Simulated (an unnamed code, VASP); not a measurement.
# RbBr: VASP beside the unnamed code

Wanted: the spread between two codes on one cell, functional and k mesh. The cell is taken from a series of runs on this material, whose earlier steps may have relaxed, scaled, displaced or heated it; both programs get it as it stands.

Main program and level: unnamed code; plane waves, with VASP 6.6.1 beside it; PBEsol.

### 1. Starting point

The structure is cubic, space group Fm-3m (No. 225). Conventional cell: a = 6.854 Å, b = 6.854 Å, c = 6.854 Å, α = 90.00°, β = 90.00°, γ = 90.00°. Rb has 6 Br at 3.43 Å nearest. Nearest to Br lie 6 Rb at 3.43 Å. Farther neighbours and most contacts between anions are not listed.

### 2. The unnamed code: dielectric response, PBEsol

The unnamed code runs on its default PAW (the set named soft_2) files.

The response to a field tests empty states and converges slowly with the mesh.

Input file input.yaml:

```yaml
crystal:
  lattice:
    - [0.0, 3.427, 3.427]
    - [3.427, 0.0, 3.427]
    - [3.427, 3.427, 0.0]
  atoms:
    - { symbol: Rb, position: [0.0, 0.0, 0.0] }
    - { symbol: Br, position: [0.5, 0.5, 0.5] }
kpoints:
  mp_grid: { grid: [8, 8, 8] }
scf:
  occupations: { method: fixed }
hamiltonian:
  xc: pbesol
  pseudopotentials: { kind: paw }
dielectric:
  field_mesh: kpoints
```

The run is started by

```console
dft run input.yaml --threads 4 --pin off --max-ram 8192MiB --backend cpu --events-out ev --progress --plain --runs-dir out
```

Numbers of over 12 decimals in the logs are rounded to 6 here.

The program printed:

```text
Engine: dft, aarch64-unknown-linux-gnu
Pseudopotentials: kind: paw
Pseudopotential: Rb, paw, valence charge 9, recommended cutoff 420 eV (normal), Rb.paw
Pseudopotential: Br, paw, valence charge 7, recommended cutoff 420 eV (normal), Br.paw
Functional definition: PBEsol
  exchange = pbesol_x
  correlation = pbesol_c
Crystal: 2 atoms, lattice volume = 80.496 Å³
Basis set: ecut = 420 eV, 1591 PW (Γ), exchange–correlation on 72×72×72 points (8 copies of the dense FFT grid, shifted against one another)
Bands: 12, of which v1, the nominal top of the filled ones, is band 8 counted from 1 (7 counted from 0)
Symmetry: 48 space group operations
k-points: 59 of 512 (irreducible under 8 space group operations, time reversal used)
Non-local potential: Rb, projectors of the file, l = 0: 3, l = 1: 2, l = 2: 2
Non-local potential: Br, projectors of the file, l = 0: 2, l = 1: 2, l = 2: 2
PAW form: soft (Blöchl's): semilocal exchange-correlation on the pseudo side does not see the compensation charge
PAW frozen core: Rb, regenerated for the run's functional, and the local potential with it (the file was generated under x = pbe(κ = 0.804, μ = 0.219515), c = pbe(β = 0.066725))
PAW frozen core: Br, regenerated for the run's functional, and the local potential with it (the file was generated under x = pbe(κ = 0.804, μ = 0.219515), c = pbe(β = 0.066725))
PAW one-centre angular grid: Rb, 110 points (default); XC on 64 Gauss nodes
PAW one-centre angular grid: Br, 110 points (default); XC on 64 Gauss nodes
Initial density: superposition of atomic densities (neutral atoms: chi_scale 0, normalization atom), corrected by the library's trained network
Initial wavefunctions: pseudopotential atomic-orbital guess
Functional: x = pbesol(κ = 0.804, μ = 0.123457), c = pbesol(β = 0.046)
SCF iter   1: F=—  HF=-5956.950239 eV  |F-HF|=—  |Δ(HF+E_count)|=         —  Δρ=1.45e-3  dr2=2.60e-3  ethr=1.77e-3  ⟨swp⟩=6.3  Hψ=4094  notcnv=0  defer=112
preconditioner: auto → none  [insulator: Δε(μ)=4.187 eV  Ē_g=13.222 eV  n_scr=14 (ndim 8)  ℏωp=15.5 eV  f_vac=0.082  ε∞_Penn≈2.4]
SCF iter   2: F=—  HF=-5956.949980 eV  |F-HF|=—  |Δ(HF+E_count)|=   2.59e-4  Δρ=6.24e-4  dr2=1.73e-4  ethr=1.62e-5  ⟨swp⟩=2.7  Hψ=1672  notcnv=0  defer=118
SCF iter   3: F=—  HF=-5956.950030 eV  |F-HF|=—  |Δ(HF+E_count)|=   5.04e-5  Δρ=2.48e-4  dr2=3.25e-5  ethr=1.08e-6  ⟨swp⟩=2.5  Hψ=1129  notcnv=0  defer=116
SCF iter   4: F=—  HF=-5956.950044 eV  |F-HF|=—  |Δ(HF+E_count)|=   1.33e-5  Δρ=1.53e-5  dr2=1.26e-7  ethr=2.03e-7  ⟨swp⟩=2.2  Hψ=1004  notcnv=0  defer=112
SCF iter   5: F=—  HF=-5956.950047 eV  |F-HF|=—  |Δ(HF+E_count)|=   3.77e-6  Δρ=4.07e-6  dr2=4.30e-9  ethr=7.85e-10  ⟨swp⟩=2.3  Hψ=1208  notcnv=0  defer=59
SCF iter   6: F=-5956.950048 eV  HF=-5956.950048 eV  |F-HF|=5.82e-11  |Δ(HF+E_count)|=   1.48e-8  Δρ=3.82e-7  dr2=5.96e-11  ethr=1.00e-12  ⟨swp⟩=5.3  Hψ=4044  notcnv=0
SCF 1 converged in 6 iterations: F = -5956.950048 eV  dr2 = 5.96e-11
  greatest PAW one-centre occupation: 0.973 electrons in one spin orbital (limit 2), on the Rb atom at site 0 (counted from 0), in its partial waves of l = 0
DFPT response loops at Γ: preconditioner auto → none (the input reference at scf.mixing.eps_inf says where Resta's filter doesn't serve); β = 0.50; Broyden in place of MSR1
SCF converged after 6 iterations
Free energy (F): -5956.950048 eV
Harris-Foulkes:  -5956.950048 eV  (|F-HF|=5.82e-11)
Internal energy: -5956.950048 eV  (E = F + TS)
E sigma→0 (E₀):  -5956.950048 eV
Fermi energy:    1.122997 eV
--- Per-component energies (eV) ---
  E_band       = -108.374123
  E_kinetic    = 327.090186
  E_local      = -801.065608  (includes V_loc(G=0)·N_el)
  E_nonlocal   = 245.157002
  E_hartree    = 205.685255
  E_xc         = -391.678299
  E_vxc        = -241.227835  (∫ρ·V_xc dr)
  E_paw        = -4772.015074  (= ΣΔE_a)
  E_vpaw       = -49.698360  (= ΣTr[D̂ρ^β])
  E_aug_tail   = -0.000001  (compensation charges beyond the density's cutoff)
  E_ewald      = -770.339449
  E_core_change = 0.215941  (= ΣΔE_core)
  E_smearing   = -0.000000  (= −TS)
  E_closure    = 0.000000  (closes the sum)
  Σ components = -5956.950048   (vs F -5956.950048, Δ=0.00e0)
--- Band table (eV; the first three rows and the last of 59) ---
  k-point 0: bands = [... 4 lower, -7.3142, 1.1230, 1.1230, 1.1230, 5.3372, 8.3301, 8.3301, 8.3301]
  k-point 1: bands = [... 4 lower, -7.3075, 0.9311, 1.0658, 1.0658, 5.7210, 8.2233, 8.5170, 8.5170]
  k-point 2: bands = [... 4 lower, -7.2915, 0.5454, 0.9341, 0.9341, 6.6187, 8.1732, 9.0550, 9.0550]
  k-point 58: bands = [... 4 lower, -7.2964, 0.6194, 0.7677, 0.7677, 8.0989, 8.0989, 9.2937, 9.6513]
--- Dielectric response (ions clamped): 1 representative field direction + reference, on 59 of 512 k-points (Σ response iterations 7) ---
  k mesh reduced under 8 symmetry operations, with k and −k counted as one. Each operation leaves every solved perturbation unchanged. A smaller set is not considered because the run solves the response to a homogeneous field
  ε∞ (high-frequency dielectric tensor):
        2.581887    -0.000000    -0.000000
        0.000000     2.581887    -0.000000
        0.000000     0.000000     2.581887
  Born effective charges Z* (e; rows j = field, columns β = displacement):
    site 0:
         1.15724   -0.00000   -0.00000
        -0.00000    1.15724   -0.00000
        -0.00000   -0.00000    1.15724
    site 1:
        -1.15724    0.00000    0.00000
         0.00000   -1.15724    0.00000
         0.00000    0.00000   -1.15724
  Z* charge neutrality: 6.191e-5 e pre-enforcement
  k-mesh period / interband length: 38.8 Å / 1.44 Å = 26.91 at k = (0.0000, 0.0000, 0.0000), direct gap 4.214 eV — 14 or more, which is no proof of convergence
```

It took 4.7 s on 4 threads of Arm Neoverse V1, shared host; peak memory 0.47 GiB.

### 3. VASP: dielectric response, PBEsol

The same cell, functional and mesh now go to VASP, with its own data sets.

Lines of VASP's logs that name or quote its potential files are left out.

Input file INCAR:

```
SYSTEM = RbBr
ALGO = Normal
EDIFF = 1E-8
ENCUT = 520
GGA = PS
ISIF = 2
ISMEAR = 0
LASPH = .TRUE.
LCHARG = .FALSE.
LEPSILON = .TRUE.
LREAL = .FALSE.
LWAVE = .FALSE.
NELM = 100
PREC = Accurate
SIGMA = 0.01
```

Input file POSCAR:

```
RbBr
1.0
    0.0000000000      3.4270000000      3.4270000000
    3.4270000000      0.0000000000      3.4270000000
    3.4270000000      3.4270000000      0.0000000000
Rb Br
1 1
Direct
    0.0000000000      0.0000000000      0.0000000000
    0.5000000000      0.5000000000      0.5000000000
```

Input file KPOINTS:

```
k-points
0
G
  8 8 8
  0 0 0
```

The projector-augmented-wave data sets are Rb_sv and Br (PBE family, release 64).

The run is started by

```console
mpirun -np 1 vasp_std > vasp.out
```

The program printed:

```text
[banner, memory and clock lines left out]
POSCAR found type information on POSCAR RbBr
 POSCAR found :  2 types and       2 ions
|                                                                             |
|                                                                             |
|     You enforced a specific xc type in the INCAR file but a different       |
|     [... a line on the potential file left out ...]
|     I HOPE YOU KNOW WHAT YOU ARE DOING!                                     |
|                                                                             |

 LDA part: xc-table for (Slater+PW92), standard interpolation
 POSCAR, INCAR and KPOINTS ok, starting setup
 FFT: planning ... GRIDC
 FFT: planning ... GRID_SOFT
 FFT: planning ... GRID
 WAVECAR not read
 entering main loop
N       E                     dE             d eps       ncg     rms          rms(c)
DAV:   1     0.878514368341E+02    0.87851E+02   -0.68095E+03   696   0.115E+03
DAV:   2    -0.753890713063E+00   -0.88605E+02   -0.82758E+02  1016   0.188E+02
DAV:   3    -0.642131941675E+01   -0.56674E+01   -0.56458E+01   884   0.524E+01
DAV:   4    -0.655939120590E+01   -0.13807E+00   -0.13795E+00  1072   0.784E+00
DAV:   5    -0.656030403634E+01   -0.91283E-03   -0.91280E-03   892   0.684E-01    0.277E+00
DAV:   6    -0.636147225393E+01    0.19883E+00   -0.32211E-01   800   0.284E+00    0.185E+00
DAV:   7    -0.634462084103E+01    0.16851E-01   -0.13650E-01   856   0.196E+00    0.913E-01
DAV:   8    -0.635430374776E+01   -0.96829E-02   -0.14219E-02   880   0.797E-01    0.888E-02
DAV:   9    -0.635501771580E+01   -0.71397E-03   -0.10285E-03   884   0.184E-01    0.597E-02
DAV:  10    -0.635537225589E+01   -0.35454E-03   -0.37582E-04   780   0.133E-01    0.115E-02
[... 136 further cycles ...]
RMM:   6    -0.402708029255E+00   -0.14066E-02   -0.61254E-04  3065   0.104E-01    0.154E-02
RMM:   7    -0.403498245708E+00   -0.79022E-03   -0.61370E-05  2879   0.386E-02    0.782E-03
RMM:   8    -0.403650743562E+00   -0.15250E-03   -0.20381E-05  3020   0.167E-02    0.139E-03
RMM:   9    -0.403708657046E+00   -0.57913E-04   -0.10846E-05  3231   0.657E-03    0.507E-04
RMM:  10    -0.403705836482E+00    0.28206E-05   -0.55347E-06  3199   0.275E-03    0.330E-04
RMM:  11    -0.403701149399E+00    0.46871E-05    0.10812E-07  3145   0.132E-03    0.936E-05
RMM:  12    -0.403702691205E+00   -0.15418E-05   -0.19402E-06  3193   0.646E-04    0.590E-05
RMM:  13    -0.403701981212E+00    0.70999E-06   -0.16235E-07  2926   0.391E-04    0.292E-05
RMM:  14    -0.403701827167E+00    0.15404E-06    0.90628E-08  2424   0.282E-04    0.101E-05
RMM:  15    -0.403701819122E+00    0.80452E-08    0.27038E-07  1929   0.238E-04    0.227E-06
[... lines that VASP prints between these steps are left out ...]
```

Parts of OUTCAR (step 3):

```text
 ion  position               nearest neighbor table
   1  0.000  0.000  0.000-   2 3.43   2 3.43   2 3.43   2 3.43   2 3.43   2 3.43
   2  0.500  0.500  0.500-   1 3.43   1 3.43   1 3.43   1 3.43   1 3.43   1 3.43

----------------------------------------------------------------------------------------

  volume of cell :      80.4956

  direct lattice vectors                    reciprocal lattice vectors
     0.000000000  3.427000000  3.427000000    -0.145900204  0.145900204  0.145900204
     3.427000000  0.000000000  3.427000000     0.145900204 -0.145900204  0.145900204
     3.427000000  3.427000000  0.000000000     0.145900204  0.145900204 -0.145900204

 Following reciprocal coordinates:
            Coordinates               Weight
  0.000000  0.000000  0.000000      1.000000
  0.125000  0.000000  0.000000      8.000000
  0.250000  0.000000  0.000000      8.000000
  0.375000  0.000000  0.000000      8.000000
  0.500000  0.000000  0.000000      4.000000
  0.125000  0.125000  0.000000      6.000000
  0.250000  0.125000  0.000000     24.000000
  0.375000  0.125000  0.000000     24.000000
  0.500000  0.125000  0.000000     24.000000
 -0.375000  0.125000  0.000000     24.000000
 -0.250000  0.125000  0.000000     24.000000
 -0.125000  0.125000  0.000000     12.000000
  0.250000  0.250000  0.000000      6.000000
  0.375000  0.250000  0.000000     24.000000
  0.500000  0.250000  0.000000     24.000000
 -0.375000  0.250000  0.000000     24.000000
 -0.250000  0.250000  0.000000     12.000000
  0.375000  0.375000  0.000000      6.000000
  0.500000  0.375000  0.000000     24.000000
 -0.375000  0.375000  0.000000     12.000000
  0.500000  0.500000  0.000000      3.000000
  0.375000  0.250000  0.125000     24.000000
  0.500000  0.250000  0.125000     48.000000
 -0.375000  0.250000  0.125000     24.000000
 [... further k-points ...]
   k-points           NKPTS =     29   k-points in BZ     NKDIM =     29   number of bands    NBANDS=     12
   number of dos      NEDOS =    301   number of ions     NIONS =      2
[...]
9       4.9439      0.00000
     10       5.6100      0.00000
     11       6.6576      0.00000
     12       7.2229      0.00000

 [... further k-points ...]

  FORCE on cell =-STRESS in cart. coord.  units (eV):
  Direction    XX          YY          ZZ          XY          YZ          ZX
  --------------------------------------------------------------------------------------
  augment    -7.00640    -7.00640    -7.00640     0.00001     0.00001     0.00001
  -------------------------------------------------------------------------------------
  Total       -0.0112174     -0.0112174     -0.0112174     -0.0000000      0.0000000      0.0000000
  in kB       -0.2232709     -0.2232709     -0.2232709     -0.0000000      0.0000000      0.0000000
  external PRESSURE =      -0.2232709 kB  Pullay stress =       0.0000000 kB

 VOLUME and BASIS-vectors are now :
 -----------------------------------------------------------------------------
  energy-cutoff  :      520.00
  volume of cell :       80.50
      direct lattice vectors                 reciprocal lattice vectors
     0.000000000  3.427000000  3.427000000    -0.145900204  0.145900204  0.145900204
     3.427000000  0.000000000  3.427000000     0.145900204 -0.145900204  0.145900204
     3.427000000  3.427000000  0.000000000     0.145900204  0.145900204 -0.145900204

 POSITION                                       TOTAL-FORCE (eV/Angst)
 -----------------------------------------------------------------------------------
      0.00000      0.00000      0.00000         0.000000     -0.000000     -0.000000
      3.42700      3.42700      3.42700         0.000000      0.000000      0.000000
 -----------------------------------------------------------------------------------
    total drift:                                0.000000      0.000000      0.000000

 HEAD OF MICROSCOPIC STATIC DIELECTRIC TENSOR (INDEPENDENT PARTICLE, excluding Hartree and local field effects)
 ------------------------------------------------------
           2.866225     0.000000     0.000000
           0.000000     2.866225    -0.000000
           0.000000    -0.000000     2.866225
 ------------------------------------------------------

 Free energy of the ion-electron system (eV)
  ---------------------------------------------------
  PAW double counting   =         0.20636737       -0.20624910
  entropy T*S    EENTRO =         0.00000000
  ---------------------------------------------------
  free energy    TOTEN  =        -0.40370216 eV

  energy without entropy =       -0.40370216

------------------------ aborting loop because EDIFF is reached ----------------------------------------

--------------------------------------- Ionic step        2  -------------------------------------------

--------------------------------------- Ionic step        3  -------------------------------------------

 Free energy of the ion-electron system (eV)
  ---------------------------------------------------
  PAW double counting   =         0.20637068       -0.20625241
  entropy T*S    EENTRO =         0.00000000
  ---------------------------------------------------
  free energy    TOTEN  =        -0.40370182 eV

  energy without entropy =       -0.40370182

 PIEZOELECTRIC TENSOR FIELD DIRECTION 3  (e Angst)
 -----------------------------------------------------------------------------
    -0.00015  0.00000 -0.00000           (  0.00000  0.00000  0.00000)
     0.00000 -0.00015  0.00000           (  0.00000  0.00000  0.00000)
     0.00000 -0.00000 -0.00064           (  0.00000  0.00000  0.00000)

 PIEZOELECTRIC TENSOR FIELD DIRECTION 3  (C/m^2)
 -----------------------------------------------------------------------------
    -0.00003  0.00000 -0.00000
     0.00000 -0.00003  0.00000
     0.00000 -0.00000 -0.00013

 MACROSCOPIC STATIC DIELECTRIC TENSOR (including local field effects in DFT)
 ------------------------------------------------------
           2.582763     0.000000    -0.000000
           0.000000     2.582763    -0.000000
           0.000000     0.000000     2.582763
 ------------------------------------------------------

 PIEZOELECTRIC TENSOR (including local field effects)  for field in x, y, z        (e  Angst)
          XX          YY          ZZ          XY          YZ          ZX
  --------------------------------------------------------------------------------
  x     0.00000     0.00000     0.00000     0.00000     0.00000     0.00000
  y     0.00000     0.00000     0.00000     0.00000     0.00000     0.00000
  z     0.00000     0.00000     0.00000     0.00000     0.00000     0.00000

 PIEZOELECTRIC TENSOR (including local field effects)  for field in x, y, z        (C/m^2)
          XX          YY          ZZ          XY          YZ          ZX
  --------------------------------------------------------------------------------
  x     0.00000     0.00000     0.00000     0.00000     0.00000     0.00000
  y     0.00000     0.00000     0.00000     0.00000     0.00000     0.00000
  z     0.00000     0.00000     0.00000     0.00000     0.00000     0.00000

 BORN EFFECTIVE CHARGES (including local field effects) (in |e|, cummulative output)
 ---------------------------------------------------------------------------------
 ion    1
    1     1.15658     0.00000     0.00000
    2     0.00000     1.15658     0.00000
    3     0.00000     0.00000     1.15658
 ion    2
    1    -1.15658     0.00000     0.00000
    2     0.00000    -1.15658     0.00000
    3     0.00000     0.00000    -1.15658
```

### 4. Side by side

Known differences besides the potentials themselves: fixed occupations in the unnamed code, narrow Gaussian smearing in VASP; the cutoff is 420 eV in the unnamed code and 520 eV in VASP; the unnamed code makes its cores anew for this functional, VASP keeps those of its PBE data sets. Total energies have different zeros and are not compared.

Both answers:

```csv
quantity,unnamed code,VASP,difference
ε∞ xx,2.58,2.58,-0.03 %
ε∞ yy,2.58,2.58,-0.03 %
ε∞ zz,2.58,2.58,-0.03 %
```

### 5. Results

```json
{
 "difference in ε∞ xx (dielectric response, PBEsol)": "-0.034 %"
}
```

**Reading.** The difference in ε∞ xx is -0.034 % (dielectric response, PBEsol), within the 5 % picked in this series as the mark of a large difference. Such differences can come from data sets, numerical settings and the points named under the comparisons, not from the functional's error against experiment.

[Lines on the potential files, build, host, timing and source positions are cut from VASP's logs without a mark.]

[Logs are printed without paths, hosts, clocks, repeated set-up lines and the standing remarks that a program may print on its own settings, such as how far it seeks lower states.]

[Hosts, paths, dates, database ids (printed as entryN), source tags and the programs' standing remarks are cut or masked in the printed files.]

[VASP runs that did not converge can be left out without a line of their own.]
